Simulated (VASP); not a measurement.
# ZnGeP2: zone-centre modes, functional by functional, part 3 of 3

Aim: the vibrations of ZnGeP2 at the zone centre, at several levels of theory. The starting structure is a cell with measured lattice constants from the literature and the atomic positions of a computed structure of the Materials Project.

VASP 6.6.1.

Results so far: LDA B2 (3) 393.3 cm⁻¹; LDA at the measured cell B2 (3) 369.5 cm⁻¹.

**4. Modes with PBEsol**

Level of this step: PBEsol; plane waves and PAW (Ge_d, Zn, P) (VASP).

PBEsol restores the gradient expansion of exchange and is tuned for the cells of solids. The cell comes from a relaxation at this level, not shown (157.42 Å³).

File INCAR:

```
SYSTEM = ZnGeP2
PREC = Accurate
ENCUT = 450
EDIFF = 1E-08
NELM = 100
ISMEAR = 0
SIGMA = 0.03
LREAL = .FALSE.
ALGO = Normal
GGA = PS
NBANDS = 44
LORBIT = 11
LWAVE = .FALSE.
LCHARG = .FALSE.
KPAR = 8
IBRION = 6
NFREE = 2
POTIM = 0.015
NSW = 1
ISIF = 2
```

File POSCAR:

```
ZnGeP2
1.0
   -2.7118783446      2.7118783446      5.3514714276
    2.7118783446     -2.7118783446      5.3514714276
    2.7118783446      2.7118783446     -5.3514714276
Ge Zn P
2 2 4
Direct
    0.5000000000      0.5000000000      0.0000000000
    0.2500000000      0.7500000000      0.5000000000
    0.0000000000      0.0000000000      0.0000000000
    0.7500000000      0.2500000000      0.5000000000
    0.6227901247      0.1250000000      0.9977901247
    0.3750000000      0.3772098753      0.5022098753
    0.8750000000      0.8727901247      0.4977901247
    0.1272098753      0.6250000000      0.0022098753
```

File KPOINTS:

```
Automatic mesh
0
Gamma
6 6 6
0 0 0
```

Potentials, in the order of the species: Ge_d, Zn and P (PBE family, release 64).

Run with:

```
mpirun -np 8 vasp_std
```

What it wrote:

```text
[banner, memory and clock lines left out]
running    8 mpi-ranks, on    1 nodes
[...]
[... a notice as in an earlier step ...]

|                                                                             |
|               ----> ADVICE to this user running VASP <----                  |
|                                                                             |
|     You enforced a specific xc type in the INCAR file but a different       |
|     [... a line on the potential file left out ...]
|     I HOPE YOU KNOW WHAT YOU ARE DOING!                                     |
|                                                                             |

 LDA part: xc-table for (Slater+PW92), standard interpolation
 POSCAR, INCAR and KPOINTS ok, starting setup
[...]
entering main loop
       N       E                     dE             d eps       ncg     rms          rms(c)
DAV:   1     0.653507125233E+03    0.65351E+03   -0.30730E+04  3172   0.278E+03
DAV:   2     0.803608139513E+02   -0.57315E+03   -0.55523E+03  2640   0.768E+02
[...]
DAV:  16    -0.377554910129E+02    0.42246E-07   -0.12373E-08  1836   0.112E-03    0.228E-04
DAV:  17    -0.377554909910E+02    0.21906E-07   -0.72087E-09  1664   0.143E-03    0.843E-05
DAV:  18    -0.377554909961E+02   -0.51423E-08   -0.16937E-09  1616   0.378E-04
   1 F= -.37755491E+02 E0= -.37755491E+02  d E =-.307599E-21
[... from here on, the cycles between the ionic steps are left out ...]
   2 F= -.37754082E+02 E0= -.37754082E+02  d E =-.285013E-21
   3 F= -.37754083E+02 E0= -.37754083E+02  d E =-.297711E-21
   4 F= -.37754052E+02 E0= -.37754052E+02  d E =-.144861E-21
   5 F= -.37754052E+02 E0= -.37754052E+02  d E =-.141996E-21
   6 F= -.37754654E+02 E0= -.37754654E+02  d E =-.379038E-21
   7 F= -.37754654E+02 E0= -.37754654E+02  d E =-.380179E-21
   8 F= -.37754619E+02 E0= -.37754619E+02  d E =-.345917E-22
   9 F= -.37754619E+02 E0= -.37754619E+02  d E =-.345567E-22
  10 F= -.37754171E+02 E0= -.37754171E+02  d E =-.243435E-21
  11 F= -.37754171E+02 E0= -.37754171E+02  d E =-.241452E-21
  12 F= -.37754162E+02 E0= -.37754162E+02  d E =-.931255E-20
  13 F= -.37754155E+02 E0= -.37754155E+02  d E =-.213823E-22
  14 F= -.37754174E+02 E0= -.37754174E+02  d E =-.544476E-22
  15 F= -.37754174E+02 E0= -.37754174E+02  d E =-.547259E-22
 Finite differences progress:
  Degree of freedom:   7/  7
  Displacement:        2/  2
  Total:              14/ 14
```

Wall time 14 min (8 MPI ranks of Intel Xeon 6975P-C (Granite Rapids), shared host); peak memory 8.4 GiB.

From OUTCAR (step 4):

```text
  Total        0.0044798      0.0046021      0.0058692      0.1152484      0.0199644      0.0002614
  in kB        0.0455924      0.0468371      0.0597327      1.1729298      0.2031858      0.0026603
  external PRESSURE =       0.0507208 kB  Pullay stress =       0.0000000 kB

 POSITION                                       TOTAL-FORCE (eV/Angst)
 -----------------------------------------------------------------------------------
      0.00000      0.00000      5.35147        -0.028583      0.030320     -0.042166
      2.71188      0.00000      2.67574        -0.029919     -0.031609     -0.042904
      0.00000      0.00000      0.00000         0.023238     -0.021864     -0.029000
      0.00000      2.71188      2.67574         0.024321      0.023019     -0.029624
      1.35594      4.05583     -1.35287         0.014477      0.000305      0.175271
      1.36792      1.35594      1.33787        -0.002405     -0.000864     -0.017107
      1.34395      1.35594      6.68934        -0.002366      0.000803     -0.017099
      1.35594     -1.34395      4.01360         0.001238     -0.000110      0.002629
 -----------------------------------------------------------------------------------
    total drift:                                0.000023     -0.000007     -0.000170

  FREE ENERGIE OF THE ION-ELECTRON SYSTEM (eV)
  ---------------------------------------------------
  free  energy   TOTEN  =       -37.7541742837 eV

  energy  without entropy=      -37.7541742837  energy(sigma->0) =      -37.75417428

[... 1 part as in an earlier step ...]

[... 2 further parts left out ...]
[key lines of the parts left out:]
E-fermi :   4.6109
```

With PBEsol the modes are at the top B2 (3) 386.1, B1 (3) 378.4 cm⁻¹, at the bottom B2 (1) 117.1, E (1) 91.9 cm⁻¹, with 11 more of the listed ones between; the largest shift is -9.6 cm⁻¹, in E (4), from LDA.

**5. Modes with PBE**

PBE, the usual starting point, adds the gradient of the density. The cell comes from a relaxation at this level, not shown (163.82 Å³).

Changes to INCAR since step 4:

```diff
@@ -9,3 +9,3 @@
 ALGO = Normal
-GGA = PS
+GGA = PE
 NBANDS = 44
```

File POSCAR:

```
ZnGeP2
1.0
   -2.7493528603      2.7493528603      5.4181065051
    2.7493528603     -2.7493528603      5.4181065051
    2.7493528603      2.7493528603     -5.4181065051
Ge Zn P
2 2 4
Direct
    0.5000000000      0.5000000000      0.0000000000
    0.2500000000      0.7500000000      0.5000000000
    0.0000000000      0.0000000000      0.0000000000
    0.7500000000      0.2500000000      0.5000000000
    0.6210655726      0.1250000000      0.9960655726
    0.3750000000      0.3789344274      0.5039344274
    0.8750000000      0.8710655726      0.4960655726
    0.1289344274      0.6250000000      0.0039344274
```

KPOINTS is that of step 4.

Run with:

```
mpirun -np 8 vasp_std
```

What it wrote:

```text
[banner, memory and clock lines left out]
running    8 mpi-ranks, on    1 nodes
[...]
[... a notice as in an earlier step ...]

 LDA part: xc-table for (Slater+PW92), standard interpolation
 POSCAR, INCAR and KPOINTS ok, starting setup
[...]
entering main loop
       N       E                     dE             d eps       ncg     rms          rms(c)
DAV:   1     0.649946104722E+03    0.64995E+03   -0.30778E+04  3200   0.275E+03
DAV:   2     0.822783267488E+02   -0.56767E+03   -0.55028E+03  2640   0.782E+02
DAV:   3    -0.283735435684E+02   -0.11065E+03   -0.10880E+03  2896   0.196E+02
DAV:   4    -0.355163414596E+02   -0.71428E+01   -0.71102E+01  3260   0.561E+01
[...]
DAV:  15    -0.345533630838E+02   -0.13138E-06   -0.65200E-07  2948   0.693E-03    0.103E-03
DAV:  16    -0.345533631159E+02   -0.32129E-07   -0.58189E-08  2988   0.222E-03    0.349E-04
DAV:  17    -0.345533631118E+02    0.41109E-08   -0.12263E-08  1832   0.719E-04
   1 F= -.34553363E+02 E0= -.34553363E+02  d E =-.214980E-21
[... from here on, the cycles between the ionic steps are left out ...]
   2 F= -.34552026E+02 E0= -.34552026E+02  d E =-.852868E-21
   3 F= -.34552026E+02 E0= -.34552026E+02  d E =-.917763E-21
   4 F= -.34552002E+02 E0= -.34552002E+02  d E =-.203660E-21
   5 F= -.34552002E+02 E0= -.34552002E+02  d E =-.202259E-21
   6 F= -.34552613E+02 E0= -.34552613E+02  d E =-.942549E-21
   7 F= -.34552614E+02 E0= -.34552614E+02  d E =-.946180E-21
   8 F= -.34552588E+02 E0= -.34552588E+02  d E =-.110937E-21
   9 F= -.34552588E+02 E0= -.34552588E+02  d E =-.110880E-21
  10 F= -.34552133E+02 E0= -.34552133E+02  d E =-.876154E-21
  11 F= -.34552133E+02 E0= -.34552133E+02  d E =-.865824E-21
  12 F= -.34552132E+02 E0= -.34552132E+02  d E =-.857667E-20
  13 F= -.34552109E+02 E0= -.34552109E+02  d E =-.344010E-23
  14 F= -.34552144E+02 E0= -.34552144E+02  d E =-.171357E-21
  15 F= -.34552143E+02 E0= -.34552143E+02  d E =-.171866E-21
 Finite differences progress:
  Degree of freedom:   7/  7
  Displacement:        2/  2
  Total:              14/ 14
```

The job ended after 10 min (8 MPI ranks; peak memory 8.6 GiB; 80 min of CPU time).

From OUTCAR (step 5):

```text
  Total       -0.0060007     -0.0059236     -0.0035421      0.0997825      0.0195815      0.0001724
  in kB       -0.0586873     -0.0579329     -0.0346417      0.9758803      0.1915081      0.0016864
  external PRESSURE =      -0.0504206 kB  Pullay stress =       0.0000000 kB

 POSITION                                       TOTAL-FORCE (eV/Angst)
 -----------------------------------------------------------------------------------
      0.00000      0.00000      5.41811        -0.025497      0.027152     -0.039721
      2.74935      0.00000      2.70905        -0.026718     -0.028310     -0.040433
      0.00000      0.00000      0.00000         0.020264     -0.018944     -0.026265
      0.00000      2.74935      2.70905         0.021226      0.019976     -0.026845
      1.37468      4.10240     -1.36953         0.014051      0.000847      0.162955
      1.39631      1.37468      1.35453        -0.003031     -0.000991     -0.016004
      1.35304      1.37468      6.77263        -0.001883      0.000930     -0.016002
      1.37468     -1.35304      4.06358         0.001589     -0.000660      0.002316
 -----------------------------------------------------------------------------------
    total drift:                               -0.000014     -0.000027     -0.000050

  FREE ENERGIE OF THE ION-ELECTRON SYSTEM (eV)
  ---------------------------------------------------
  free  energy   TOTEN  =       -34.5521434872 eV

  energy  without entropy=      -34.5521434872  energy(sigma->0) =      -34.55214349

[... 1 part as in an earlier step ...]

[... 2 further parts left out ...]
[key lines of the parts left out:]
E-fermi :   4.2964
```

With PBE the modes are at the top B2 (3) 372.8, B1 (3) 364.8 cm⁻¹, at the bottom B2 (1) 115.1, E (1) 94.1 cm⁻¹, with 11 more of the listed ones between; the largest shift is -25.0 cm⁻¹, in E (4), from LDA.

**6. All runs side by side**

```tsv
run	B2 (3)	B1 (3)	E (6)	E (5)	E (2)	B1 (1)	B2 (1)	E (1)	core minutes
LDA	393.3	386.1	376.9	367.1	139.7	124.3	121.4	95.4	127.0
LDA at the measured cell	369.5	361.8	354.3	344.0	139.0	121.5	119.5	98.8	105.0
PBEsol	386.1	378.4	370.0	359.7	136.3	119.8	117.1	91.9	115.0
PBE	372.8	364.8	356.8	346.2	136.1	117.3	115.1	94.1	80.9
```

Modes are in cm⁻¹, degenerate ones as one, matched between runs by symmetry and order. A number in brackets counts the listed modes of one symmetry from the lowest. The symmetry labels come from an automatic analysis and can be wrong where levels nearly coincide. Between the highest four and the lowest four, 7 more are left out. Core minutes are wall time times ranks of the run shown, on a shared host.

**7. Summary of results**

| Item | Value |
| --- | --- |
| B2 (3), LDA | 393.3 cm⁻¹ |
| E (1), LDA | 95.4 cm⁻¹ |
| B2 (3), LDA at the measured cell | 369.5 cm⁻¹ |
| E (1), LDA at the measured cell | 98.8 cm⁻¹ |
| B2 (3), PBEsol | 386.1 cm⁻¹ |
| E (1), PBEsol | 91.9 cm⁻¹ |
| B2 (3), PBE | 372.8 cm⁻¹ |
| E (1), PBE | 94.1 cm⁻¹ |

What this shows: On the cells relaxed at each level, the B2 (3) mode of ZnGeP2, the highest of the listed ones in the run with LDA, lies between 373 cm⁻¹ (PBE) and 393 cm⁻¹ (LDA). On the cells relaxed at each level, the E (1) mode of ZnGeP2, the lowest of the listed ones in the run with LDA, lies between 91.9 cm⁻¹ (PBEsol) and 95.4 cm⁻¹ (LDA). Taking the measured cell, +4.8 % in volume, instead of the one relaxed with LDA moves E (4) by -25.1 cm⁻¹. The frequencies are harmonic, and the splitting of polar modes by their long-range field is left out. Further runs on this material are not shown.

[Lines on the potential files, build, host, timing and source positions are cut from VASP's logs without a mark.]

[Logs are printed without paths, hosts, clocks, repeated set-up lines and the standing remarks that a program may print on its own settings, such as how far it seeks lower states.]

[Hosts, paths, dates, database ids (printed as entryN), source tags and the programs' standing remarks are cut or masked in the printed files.]
